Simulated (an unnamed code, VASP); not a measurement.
## Ag4W11 in two plane-wave programs

One calculation is typed for both programs; each brings its own data sets and cutoff. How far apart do they land? The cell is taken from a series of runs on this material, whose earlier steps may have relaxed or scaled it; both programs get it as it stands.

Method: plane waves, with VASP 6.6.1 beside it; single point at PBE, in the unnamed code.

## (1) Set-up

The cell holds 15 atoms: 11 W and 4 Ag. Cell: a = 6.931 Å, b = 6.931 Å, c = 6.931 Å, α = 109.5°, β = 109.5°, γ = 109.5°. It derives from AgW3. Nearest the centre at fractional (0.125, 0.125, 0.250): W4 at 1.48 Å, Ag12 at 2.29 Å, Ag13 at 2.30 Å, W9 at 2.50 Å, W8 at 2.51 Å, W2 at 3.16 Å, W3 at 3.17 Å, W6 at 3.22 Å.

Structure file:

```xyz
15
Lattice="-4.0014 4.0014 4.0014 4.0014 -4.0014 4.0014 4.0014 4.0014 -4.0014" Properties=species:S:1:pos:R:3 pbc="T T T"
W     1.9982   -0.0050    4.0040
W     1.9971    3.9973    0.0034
W     1.9966    3.9969    4.0020
W     3.9262   -1.9797    4.0011
W     0.0700    1.9696    4.0067
W     3.9273    1.9715    4.0007
W     4.0706    2.0235    0.0057
W     3.9295    3.9975   -1.9707
W     3.9309    3.9960    1.9751
W     0.0663    3.9998    1.9751
W     4.0684   -0.0026    2.0304
Ag    1.9962    1.8726    1.8742
Ag    1.9996    1.8768   -1.8723
Ag   -2.0042    2.1214    5.8775
Ag   -1.9993    2.1214    2.1309
```

## (2) VASP: single point, PBE

A single point gives forces, pressure and levels at one fixed geometry, so differences don't come from the geometry; what else differs is listed under the comparison.

Lines of VASP's logs that name or quote its potential files are left out.

INCAR reads:

```
SYSTEM = Ag4W11
PREC = Accurate
ENCUT = 400
EDIFF = 1E-06
NELM = 100
ISMEAR = 1
SIGMA = 0.15
LREAL = .FALSE.
ALGO = Normal
GGA = PE
NBANDS = 70
LASPH = .TRUE.
LORBIT = 11
LWAVE = .FALSE.
LCHARG = .FALSE.
KPAR = 2
NCORE = 2
ISIF = 2
```

POSCAR reads:

```
Ag4W11
1.0
   -4.0013708100      4.0013708100      4.0013708100
    4.0013708100     -4.0013708100      4.0013708100
    4.0013708100      4.0013708100     -4.0013708100
W Ag
11 4
Direct
    0.4996934300      0.7500158500      0.2490606300
    0.4999246700      0.2499765200      0.7490445200
    0.9995155300      0.7495650100      0.7489213300
    0.2525820000      0.9905643700      0.2432252000
    0.7467808200      0.5094151100      0.2548654700
    0.7462713400      0.9906625800      0.7370968200
    0.2535525100      0.5093596800      0.7614995900
    0.2532619600      0.2447721800      0.9905308700
    0.7461261400      0.7380002000      0.9905265800
    0.7466036100      0.2550905300      0.5080831900
    0.2533864700      0.7620880800      0.5080488100
    0.4681867000      0.4836288600      0.4834282200
    0.0005624400      0.0159072700      0.4843764100
    0.9995240600      0.4839962500      0.0146500700
    0.5313584600      0.0164503500      0.0152562900
```

KPOINTS reads:

```
Automatic mesh
0
Gamma
3 3 3
0 0 0
```

The projector-augmented-wave data sets are W and Ag (PBE family, release 64).

Started as:

```console
$ mpirun -np 4 vasp_std
```

Numbers of over 12 decimals in the logs are rounded to 6 here.

The program printed:

```text
[banner, memory and clock lines left out]
running    4 mpi-ranks, on    1 nodes
 distrk:  each k-point on    2 cores,    2 groups
 distr:  one band on    2 cores,    1 groups

 POSCAR found type information on POSCAR W Ag
 POSCAR found :  2 types and      15 ions
 LDA part: xc-table for (Slater+PW92), standard interpolation
 POSCAR, INCAR and KPOINTS ok, starting setup
 FFT: planning ... GRIDC
 FFT: planning ... GRID_SOFT
 FFT: planning ... GRID
 WAVECAR not read
 entering main loop
       N       E                     dE             d eps       ncg     rms          rms(c)
DAV:   1     0.451105534644E+03    0.45111E+03   -0.43626E+04  1960   0.118E+03
DAV:   2    -0.106452354822E+03   -0.55756E+03   -0.52483E+03  2166   0.312E+02
DAV:   3    -0.152258338691E+03   -0.45806E+02   -0.43113E+02  2808   0.733E+01
DAV:   4    -0.154149432578E+03   -0.18911E+01   -0.18393E+01  2552   0.143E+01
DAV:   5    -0.154229959804E+03   -0.80527E-01   -0.80093E-01  2968   0.293E+00    0.591E+01
DAV:   6    -0.145848995184E+03    0.83810E+01   -0.39088E+01  2504   0.404E+01    0.363E+01
DAV:   7    -0.143834327727E+03    0.20147E+01   -0.11835E+01  2556   0.210E+01    0.712E+00
DAV:   8    -0.143331516257E+03    0.50281E+00   -0.24770E+00  2704   0.791E+00    0.154E+00
DAV:   9    -0.143299497265E+03    0.32019E-01   -0.23658E-01  2716   0.218E+00    0.142E+00
DAV:  10    -0.143291124684E+03    0.83726E-02   -0.49642E-02  2752   0.914E-01    0.739E-01
DAV:  11    -0.143288692488E+03    0.24322E-02   -0.21081E-02  2810   0.569E-01    0.263E-01
DAV:  12    -0.143287273961E+03    0.14185E-02   -0.68486E-03  2912   0.381E-01    0.134E-01
DAV:  13    -0.143287271615E+03    0.23467E-05   -0.93278E-04  2832   0.112E-01    0.727E-02
DAV:  14    -0.143287266542E+03    0.50729E-05   -0.17030E-04  2856   0.459E-02    0.375E-02
DAV:  15    -0.143287243732E+03    0.22809E-04   -0.86780E-05  2816   0.304E-02    0.199E-02
DAV:  16    -0.143287244091E+03   -0.35881E-06   -0.89323E-06  2520   0.137E-02
   1 F= -.14328724E+03 E0= -.14328856E+03  d E =0.394278E-02
```

OUTCAR, selected parts (step 2):

```text
ion  position               nearest neighbor table
   1  0.500  0.750  0.249-   7 2.76   4 2.76   5 2.76   6 2.76  14 2.84  15 2.84  12 2.84  13 2.84
                             9 2.86  10 2.86   8 2.86  11 2.86
   2  0.500  0.250  0.749-  10 2.76  11 2.76   9 2.76   8 2.76  12 2.83  13 2.83  14 2.83  15 2.83
                             6 2.86   7 2.86   4 2.86   5 2.86
   3  1.000  0.750  0.749-   5 2.80   7 2.80   4 2.80   6 2.80  10 2.80  11 2.80   9 2.80   8 2.80
                            13 3.00  14 3.01  12 3.01  15 3.01
   4  0.253  0.991  0.243-   1 2.76  11 2.80  12 2.80   3 2.80  13 2.80  10 2.80   2 2.86   9 2.87
                             8 2.87  14 2.87  15 2.87
   5  0.747  0.509  0.255-   1 2.76   9 2.79   8 2.80   3 2.80  15 2.80  14 2.80   2 2.86  11 2.87
                            13 2.87  10 2.87  12 2.88
   6  0.746  0.991  0.737-   1 2.76  11 2.79  10 2.80  15 2.80   3 2.80  14 2.80   2 2.86   9 2.86
                             8 2.87  13 2.87  12 2.87
   7  0.254  0.509  0.761-   1 2.76   9 2.79  12 2.80   8 2.80   3 2.80  13 2.80   2 2.86  11 2.86
                            10 2.87  15 2.87  14 2.88
   8  0.253  0.245  0.991-   2 2.76   5 2.80   7 2.80  12 2.80  14 2.80   3 2.80   1 2.86   4 2.87
                             6 2.87  13 2.87  15 2.87
   9  0.746  0.738  0.991-   2 2.76   7 2.79   5 2.79  15 2.80   3 2.80  13 2.80   1 2.86   6 2.86
                             4 2.87  12 2.87  14 2.88
  10  0.747  0.255  0.508-   2 2.76   6 2.80  15 2.80  13 2.80   3 2.80   4 2.80   1 2.86   7 2.87
                            14 2.87   5 2.87  12 2.87
  11  0.253  0.762  0.508-   2 2.76   6 2.79   4 2.80  12 2.80  14 2.80   3 2.80   1 2.86   7 2.86
                             5 2.87  13 2.87  15 2.88
  12  0.468  0.484  0.483-   7 2.80   8 2.80   4 2.80  11 2.80   2 2.83   1 2.84  10 2.87   6 2.87
                             9 2.87   5 2.88   3 3.01
  13  0.001  0.016  0.484-  10 2.80   4 2.80   7 2.80   9 2.80   2 2.83   1 2.84   8 2.87   5 2.87
                            11 2.87   6 2.87   3 3.00
  14  1.000  0.484  0.015-   8 2.80   5 2.80   6 2.80  11 2.80   2 2.83   1 2.84  10 2.87   4 2.87
                             7 2.88   9 2.88   3 3.01
  15  0.531  0.016  0.015-  10 2.80   5 2.80   6 2.80   9 2.80   2 2.83   1 2.84   8 2.87   4 2.87
                             7 2.87  11 2.88   3 3.01

  LATTYP: Found a body centered cubic cell.
 ALAT       =     8.0027416200

 Subroutine GETGRP returns: Found  1 space group operations
 (whereof  1 operations were pure point group operations)

The static configuration has the point symmetry C_1 .

 Found     14 irreducible k-points:

   k-points           NKPTS =     14   k-points in BZ     NKDIM =     14   number of bands    NBANDS=     70

   dimension x,y,z NGX =    48 NGY =   48 NGZ =   48
   dimension x,y,z NGXF=    96 NGYF=   96 NGZF=   96

   ENCUT  =  400.0 eV  29.40 Ry    5.42 a.u.  11.30 11.30 11.30*2*pi/ulx,y,z

   NELECT =     110.0000    total number of electrons

 k-points in reciprocal lattice and weights: Automatic mesh
   0.00000000  0.00000000  0.00000000       0.037
   0.33333333  0.00000000  0.00000000       0.074
   0.00000000  0.33333333  0.00000000       0.074
   0.00000000  0.00000000  0.33333333       0.074
   0.33333333  0.00000000 -0.33333333       0.074
   0.33333333 -0.33333333  0.00000000       0.074
   0.00000000  0.33333333 -0.33333333       0.074
   0.33333333  0.33333333  0.00000000       0.074
  -0.00000000  0.33333333  0.33333333       0.074
[...]
0.33333333 -0.33333333  0.33333333       0.074
   0.33333333  0.33333333 -0.33333333       0.074

 average (electrostatic) potential at core
       1 -38.1825       2 -38.1856       3 -38.3160       4 -38.3994       5 -38.4000
       6 -38.3977       7 -38.3968       8 -38.4020       9 -38.3954      10 -38.4002
      11 -38.3955      12 -72.7594      13 -72.7598      14 -72.7595      15 -72.7592

 E-fermi :   7.2213

 k-point     1 :       0.0000    0.0000    0.0000
  band No.  band energies     occupation
    ...
     50       6.2431      2.00000
     51       6.3687      2.00000
     52       6.9111      2.01277
     53       7.1923      1.32099
     54       7.1945      1.29755
     55       7.2715      0.46718
     56       7.8614     -0.00000
     57       7.9301     -0.00000
     58       7.9338     -0.00000
     59       7.9496     -0.00000
    ...

 k-point     2 :       0.3333    0.0000    0.0000
  band No.  band energies     occupation
    ...
     50       6.1867      2.00000
     51       6.3023      2.00000
     52       6.3562      2.00000
     53       6.7769      2.00023
     54       7.2437      0.74999
     55       7.2767      0.41989
     56       7.4364     -0.06095
     57       7.7119     -0.00004
     58       7.8812     -0.00000
     59       8.0121     -0.00000
    ...

 k-point     3 :       0.0000    0.3333    0.0000
  band No.  band energies     occupation
    ...
     50       6.2020      2.00000
     51       6.2752      2.00000
     52       6.4429      2.00000
     53       6.6924      2.00001
     54       6.6946      2.00001
     55       7.3437      0.01199
     56       7.5839     -0.00332
     57       7.6597     -0.00029
     58       7.9319     -0.00000
     59       7.9365     -0.00000
    ...

  Total        1.1537719     -9.5806882     -9.6707273      0.0000796     -0.0096002      0.0046456
  in kB        7.2134686    -59.8991829    -60.4621145      0.0004977     -0.0600212      0.0290445
  external PRESSURE =     -37.7159429 kB  Pullay stress =       0.0000000 kB

  energy-cutoff  :      400.00
  volume of cell :      256.26
      direct lattice vectors                 reciprocal lattice vectors
    -4.001370810  4.001370810  4.001370810     0.000000000  0.124957177  0.124957177
     4.001370810 -4.001370810  4.001370810     0.124957177  0.000000000  0.124957177
     4.001370810  4.001370810 -4.001370810     0.124957177  0.124957177  0.000000000

 POSITION                                       TOTAL-FORCE (eV/Angst)
 -----------------------------------------------------------------------------------
      1.99822     -0.00505      4.00397         0.007385      0.023326     -0.001149
      1.99707      3.99734      0.00343         0.005060      0.012959     -0.004260
      1.99657      3.99686      4.00201         0.014516      0.011751      0.009022
      3.92618     -1.97971      4.00106        -0.014250      0.002653      0.012035
      0.07002      1.96960      4.00669         0.013962     -0.000817     -0.020619
      3.92730      1.97150      4.00072        -0.022500     -0.003186      0.014721
      4.07062      2.02346      0.00565         0.022036     -0.000280     -0.024438
      3.92951      3.99745     -1.97066        -0.027852     -0.001530     -0.006845
      3.93095      3.99598      1.97508        -0.026606      0.014879      0.010752
      0.06630      3.99976      1.97512         0.024997     -0.014388      0.002761
      4.06840     -0.00261      2.03040         0.020246     -0.003059     -0.001752
      1.99617      1.87259      1.87419        -0.005048     -0.007012      0.036426
      1.99957      1.87677     -1.87227        -0.002415     -0.029532     -0.020410
     -2.00420      2.12144      5.87749         0.002046     -0.000705      0.013018
     -1.99929      2.12138      2.13094        -0.011576     -0.005060     -0.019261
 -----------------------------------------------------------------------------------
    total drift:                                0.000072     -0.000083      0.000337

  FREE ENERGIE OF THE ION-ELECTRON SYSTEM (eV)
  ---------------------------------------------------
  free  energy   TOTEN  =      -143.2872440912 eV

  energy  without entropy=     -143.2911868673  energy(sigma->0) =     -143.28855835

 total charge
# of ion       s       p       d       tot
------------------------------------------
    1        0.669   0.631   4.128   5.428
    2        0.669   0.631   4.127   5.427
    3        0.672   0.591   4.074   5.336
    4        0.653   0.558   4.046   5.257
    5        0.653   0.558   4.047   5.257
    6        0.653   0.558   4.047   5.258
    7        0.653   0.558   4.048   5.259
    8        0.652   0.557   4.045   5.255
    9        0.653   0.558   4.049   5.260
   10        0.653   0.557   4.046   5.255
   11        0.653   0.558   4.048   5.259
   12        0.535   0.583   9.003  10.121
   13        0.535   0.583   9.003  10.122
   14        0.535   0.583   9.003  10.121
   15        0.535   0.583   9.003  10.122
--------------------------------------------------
tot          9.373   8.646  80.717  98.737

[... 3 further parts left out ...]
```

The data set W keeps the semicore shell frozen, which is cheaper and a little less accurate.

[end of part 1 of 2]

[Lines on the potential files, build, host, timing and source positions are cut from VASP's logs without a mark.]

[Logs are printed without paths, hosts, clocks, repeated set-up lines and the standing remarks that a program may print on its own settings, such as how far it seeks lower states.]

[Hosts, paths, dates, database ids (printed as entryN), source tags and the programs' standing remarks are cut or masked in the printed files.]
